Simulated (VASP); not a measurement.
# Cu2Te (P6/mmm) in VASP: a series of runs

The runs below take Cu2Te through single point, with PBEsol.

Program: VASP 6.6.1. These are calculated values, not measurements. Logs are shortened: lines on timing, memory, paths and dates and some standing lists are left out, and cuts for length are marked.

## 1. The cell of the first run

It takes space group P6/mmm (No. 191, hexagonal). The conventional cell has a = 4.304 Å, b = 4.304 Å, c = 8.523 Å, α = 90.00°, β = 90.00°, γ = 120.00°. Cu (site symmetry 3m) has 4 Cu at 2.48 to 2.59 Å and 3 Te at 2.67 Å within 3.3 Å. Te (site symmetry 6mm) has 6 Cu at 2.67 Å within 3.5 Å.

## 2. Single point, PBEsol

File INCAR:

```
  PREC = Accurate
  ENCUT = 520
  EDIFF = 1E-7
  ISMEAR = 1
  SIGMA = 0.15
  LREAL = False
  LASPH = True
  NELM = 80
  ALGO = Normal
  ISIF = 2
  LWAVE = False
  LCHARG = False
  GGA = PS
  NBANDS = 37
```

File KPOINTS:

```
Automatic mesh
0
Gamma
  7 7 3
```

File POSCAR:

```
Cu2Te
1.0
    4.3040140000      0.0000000000      0.0000000000
   -2.1520070000      3.7273854622      0.0000000000
    0.0000000000      0.0000000000      8.5234770000
Cu Te
4 2
Direct
    0.6666666667      0.3333333333      0.1519540000
    0.3333333333      0.6666666667      0.1519540000
    0.3333333333      0.6666666667      0.8480460000
    0.6666666667      0.3333333333      0.8480460000
    0.0000000000      0.0000000000      0.2661880000
    0.0000000000      0.0000000000      0.7338120000
```

Potentials or basis: VASP PAW PBE potentials, release 64 (Cu, Te).

Started as:

```
$ cat potpaw_PBE.64/Cu/POTCAR potpaw_PBE.64/Te/POTCAR > POTCAR
$ mpirun -np 1 vasp_std > vasp.out
```

OUTCAR:

```text
PREC = Accurate
   ENCUT = 520
   EDIFF = 1E-7
   ISMEAR = 1
   LREAL = False
   LASPH = True
   NELM = 80
   ISIF = 2
   GGA = PS

 ion  position               nearest neighbor table
   1  0.667  0.333  0.152-   2 2.48   2 2.48   2 2.48   4 2.59   5 2.67   5 2.67   5 2.67
   2  0.333  0.667  0.152-   1 2.48   1 2.48   1 2.48   3 2.59   5 2.67   5 2.67   5 2.67
   3  0.333  0.667  0.848-   4 2.48   4 2.48   4 2.48   2 2.59   6 2.67   6 2.67   6 2.67
   4  0.667  0.333  0.848-   3 2.48   3 2.48   3 2.48   1 2.59   6 2.67   6 2.67   6 2.67
   5  0.000  0.000  0.266-   1 2.67   2 2.67   2 2.67   1 2.67   1 2.67   2 2.67
   6  0.000  0.000  0.734-   3 2.67   4 2.67   3 2.67   4 2.67   4 2.67   3 2.67

  LATTYP: Found a hexagonal cell.
 ALAT       =     4.3040140000
 C/A-ratio  =     1.9803553148

  Lattice vectors:

 A1 = (   4.3040140000,   0.0000000000,   0.0000000000)
 A2 = (  -2.1520070000,   3.7273854622,   0.0000000000)
 A3 = (   0.0000000000,   0.0000000000,   8.5234770000)

Analysis of symmetry for initial positions (statically):
=====================================================================
 Subroutine PRICEL returns:
 Original cell was already a primitive cell.

 Routine SETGRP: Setting up the symmetry group for a
 hexagonal supercell.

 Subroutine GETGRP returns: Found 24 space group operations
 (whereof 24 operations were pure point group operations)
 out of a pool of 24 trial point group operations.

The static configuration has the point symmetry D_6h.

Analysis of symmetry for dynamics (positions and initial velocities):
=====================================================================
 Subroutine PRICEL returns:
 Original cell was already a primitive cell.

 Routine SETGRP: Setting up the symmetry group for a
 hexagonal supercell.

 Subroutine GETGRP returns: Found 24 space group operations
 (whereof 24 operations were pure point group operations)
 out of a pool of 24 trial point group operations.

The dynamic configuration has the point symmetry D_6h.

 Subroutine INISYM returns: Found 24 space group operations
 (whereof 24 operations are pure point group operations),
 and found     1 'primitive' translations

----------------------------------------------------------------------------------------

                                     Primitive cell

  volume of cell :     136.7397

  direct lattice vectors                    reciprocal lattice vectors
[... 89 lines left out ...]
   NSW    =      0    number of steps for IOM
   IBRION =     -1    ionic relax: 0-MD 1-quasi-New 2-CG
   NFREE  =      0    steps in history (QN), initial steepest desc. (CG)
   ISIF   =      2    stress and relaxation
   ISYM   =      2    0-nonsym 1-usesym 2-fastsym
   POTIM  = 0.5000    time-step for ionic-motion
   TEBEG  =    0.0;   TEEND  =   0.0 temperature during run
   PSTRESS=    0.0 pullay stress
   NELECT =      56.0000    total number of electrons
   NUPDOWN=      -1.0000    fix difference up-down
   EMIN   =  10.00;   EMAX   =-10.00  energy-range for DOS
   EFERMI =   0.00;   METHOD = LEGACY
   ISMEAR =     1;   SIGMA  =   0.15  broadening in eV -4-tet -1-fermi 0-gaus
   EFERMI_NEDOS =   21; number of points for ismear=-14 and -15
   IALGO  =     38    algorithm
   IMIX   =      4    mixing-type and parameters
     AMIX     =   0.40;   BMIX     =  1.00
     AMIX_MAG =   1.60;   BMIX_MAG =  1.00
  volume/ion in A,a.u.               =      22.79       153.79
  Fermi-wavevector in a.u.,A,eV,Ry     =   1.215736  2.297408 20.109599  1.478014
  Thomas-Fermi vector in A             =   2.351113
   LORBIT       =      0    0 simple, 1 ext, 2 COOP (PROOUT), +10 PAW based schemes
   GGA     = PS    functional components
   LHFCALC =     F    Hartree Fock is set to
   AEXX    =    0.0000 exact exchange contribution
   IVDW    =     0    specifies the selected vdW correction
   LEPSILON=     F    determine dielectric tensor
   LRPA    =     F    only Hartree local field effects (RPA)
 non-spin polarized calculation
 Methfessel and Paxton  Order N= 1 SIGMA  =   0.15
  energy-cutoff  :      520.00
  volume of cell :      136.74
 maximum number of plane-waves:      3700
   NGX = 17   NGY = 17   NGZ = 31

 number of electron      55.9999942 magnetization

 Free energy of the ion-electron system (eV)
  ---------------------------------------------------
  ext. energy  EPLUGINS =         0.00000000
  ---------------------------------------------------
  free energy    TOTEN  =       -23.40622800 eV

  energy without entropy =      -23.40179784  energy(sigma->0) =      -23.40475128

 E-fermi :   4.8920     XC(G=0):  -9.6135

 val. band max:        4.8847923953   @ k =   0.4286  -0.0000   0.3333
 cond. band min:       4.9454957099   @ k =   0.1429  -0.0000   0.0000
 fundamental gap:      0.0607033146
 Fermi energy:         4.8920348467

 k-point     1 :       0.0000    0.0000    0.0000
  band No.  band energies     occupation
      1      -7.6562      2.00000
      2      -7.3379      2.00000
      3      -0.6345      2.00000
      4       0.4398      2.00000
      5       0.4398      2.00000
      6       0.5789      2.00000
[... 629 lines left out ...]
     36      10.4011      0.00000
     37      11.3144      0.00000

------------------------ aborting loop because EDIFF is reached ----------------------------------------

  FORCE on cell =-STRESS in cart. coord.  units (eV):
  Direction    XX          YY          ZZ          XY          YZ          ZX
  --------------------------------------------------------------------------------------
  -------------------------------------------------------------------------------------
  Total       -3.2007579     -3.2007579     -1.1966141      0.0000000     -0.0000000      0.0000000
  in kB      -37.5032263    -37.5032263    -14.0207074      0.0000000     -0.0000000      0.0000000
  external PRESSURE =     -29.6757200 kB  Pullay stress =       0.0000000 kB

 VOLUME and BASIS-vectors are now :
 -----------------------------------------------------------------------------
  energy-cutoff  :      520.00
  volume of cell :      136.74
      direct lattice vectors                 reciprocal lattice vectors
     4.304014000  0.000000000  0.000000000     0.232341252  0.134142284  0.000000000
    -2.152007000  3.727385462  0.000000000     0.000000000  0.268284568  0.000000000
     0.000000000  0.000000000  8.523477000     0.000000000  0.000000000  0.117323013

 POSITION                                       TOTAL-FORCE (eV/Angst)
 -----------------------------------------------------------------------------------
      2.15201      1.24246      1.29518         0.000000     -0.000000     -0.041744
     -0.00000      2.48492      1.29518        -0.000000      0.000000     -0.041744
     -0.00000      2.48492      7.22830        -0.000000      0.000000      0.041744
      2.15201      1.24246      7.22830         0.000000     -0.000000      0.041744
      0.00000      0.00000      2.26885        -0.000000      0.000000     -0.267105
      0.00000      0.00000      6.25463        -0.000000      0.000000      0.267105
 -----------------------------------------------------------------------------------
    total drift:                               -0.000000      0.000000     -0.000000

  FREE ENERGIE OF THE ION-ELECTRON SYSTEM (eV)
  ---------------------------------------------------
  free  energy   TOTEN  =       -23.4062280034 eV

  energy  without entropy=      -23.4017978443  energy(sigma->0) =      -23.40475128
```

OSZICAR:

```text
N       E                     dE             d eps       ncg     rms          rms(c)
DAV:   1     0.453718408583E+03    0.45372E+03   -0.23731E+04  1184   0.188E+03
DAV:   2     0.189369334354E+02   -0.43478E+03   -0.42248E+03  1184   0.381E+02
DAV:   3    -0.245505737057E+02   -0.43488E+02   -0.41753E+02  1413   0.160E+02
DAV:   4    -0.267448484363E+02   -0.21943E+01   -0.21781E+01  1840   0.367E+01
DAV:   5    -0.267780089178E+02   -0.33160E-01   -0.33148E-01  1859   0.503E+00    0.186E+01
DAV:   6    -0.266600564379E+02    0.11795E+00   -0.55564E+01  1440   0.141E+02    0.132E+01
DAV:   7    -0.234094376754E+02    0.32506E+01   -0.13060E+01  1455   0.748E+01    0.388E+00
DAV:   8    -0.234455478370E+02   -0.36110E-01   -0.14131E+00  1894   0.142E+01    0.219E+00
DAV:   9    -0.234069097313E+02    0.38638E-01   -0.19724E-01  1732   0.769E+00    0.117E+00
DAV:  10    -0.234114834118E+02   -0.45737E-02   -0.19618E-02  1595   0.257E+00    0.830E-01
DAV:  11    -0.234058442905E+02    0.56391E-02   -0.15779E-02  1500   0.273E+00    0.290E-01
DAV:  12    -0.234062404529E+02   -0.39616E-03   -0.49681E-03  1836   0.607E-01    0.142E-01
DAV:  13    -0.234062520572E+02   -0.11604E-04   -0.24376E-04  1629   0.135E-01    0.180E-01
DAV:  14    -0.234062273647E+02    0.24692E-04   -0.11449E-04  1750   0.117E-01    0.630E-02
DAV:  15    -0.234062259426E+02    0.14221E-05   -0.32245E-05  1851   0.500E-02    0.148E-02
DAV:  16    -0.234062270868E+02   -0.11443E-05   -0.19701E-06  1319   0.986E-03    0.213E-02
DAV:  17    -0.234062280204E+02   -0.93361E-06   -0.13531E-06  1376   0.164E-02    0.867E-03
DAV:  18    -0.234062280034E+02    0.17080E-07   -0.25915E-07  1206   0.320E-03
   1 F= -.23406228E+02 E0= -.23404751E+02  d E =-.443016E-02
```

It took 88 s on 1 thread of Intel Xeon Platinum 8259CL at 2.50GHz (Skylake/Cascade Lake), shared host; peak memory 0.26 GiB.

Results:

```
Free energy            : -23.4062 eV
Pressure               : -3.0 GPa
Largest force          : 0.267 eV/Å
Band gap on the k mesh : zero (bands 28 and 29 overlap by 0.73 eV)
```

Forces in eV/Å, atoms in the order of the input:
```
Cu   0.000  0.000 -0.042
Cu   0.000  0.000 -0.042
Cu   0.000  0.000  0.042
Cu   0.000  0.000  0.042
Te   0.000  0.000 -0.267
Te   0.000  0.000  0.267
```

Caveat: the PAW data sets were made with another functional, which shifts forces and pressure a little; spin-orbit coupling is left out, which moves the levels of the heavy elements; this functional lacks dispersion, which binds layers or chains, so the pressure and a relaxed spacing across them are unreliable.

## 3. Single point, PBEsol

File INCAR:

```
SYSTEM = Cu2Te
PREC = Accurate
ENCUT = 520
EDIFF = 1E-6
ISMEAR = 1
SIGMA = 0.15
LREAL = .FALSE.
LASPH = .TRUE.
NELM = 80
ALGO = Normal
ISIF = 2
LWAVE = .FALSE.
LCHARG = .TRUE.
GGA = PS
LELF = .TRUE.
LVHAR = .TRUE.
NBANDS = 37
```

File KPOINTS:

```
Automatic mesh
0
G
  7 7 3
  0 0 0
```

POSCAR is that of step 2.

Potentials or basis: VASP PAW PBE potentials, release 64 (Cu, Te).

Started as:

```
$ cat potpaw_PBE.64/Cu/POTCAR potpaw_PBE.64/Te/POTCAR > POTCAR
$ mpirun -np 1 vasp_std > vasp.out
```

It took 94 s on 1 thread of Intel Xeon Platinum 8259CL at 2.50GHz (Skylake/Cascade Lake), shared host; peak memory 0.27 GiB.

The run converged. Its results:

```
Free energy            : -23.4062 eV
Pressure               : -3.0 GPa
Largest force          : 0.267 eV/Å
Band gap on the k mesh : zero (bands 28 and 29 overlap by 0.73 eV)
```

Forces in eV/Å, atoms in the order of the input:
```
Cu   0.000  0.000 -0.042
Cu   0.000  0.000 -0.042
Cu   0.000  0.000  0.042
Cu   0.000  0.000  0.042
Te   0.000  0.000 -0.267
Te   0.000  0.000  0.267
```

Stress tensor (GPa, compression positive):
```
-3.76  0.00  0.00
 0.00 -3.76  0.00
 0.00  0.00 -1.42
```

Levels at points of the mesh, in eV from the Fermi level:
```
           k point  band 26  band 27  band 28  band 29  band 30  band 31
(0.00, 0.00, 0.00)     0.25     0.25     0.46     0.46     1.42     1.93
```

Caveat: the PAW data sets were made with another functional, which shifts forces and pressure a little; spin-orbit coupling is left out, which moves the levels of the heavy elements; this functional lacks dispersion, which binds layers or chains, so the pressure and a relaxed spacing across them are unreliable.

The gap in the log of VASP goes by the Fermi energy; the results here count the filled bands.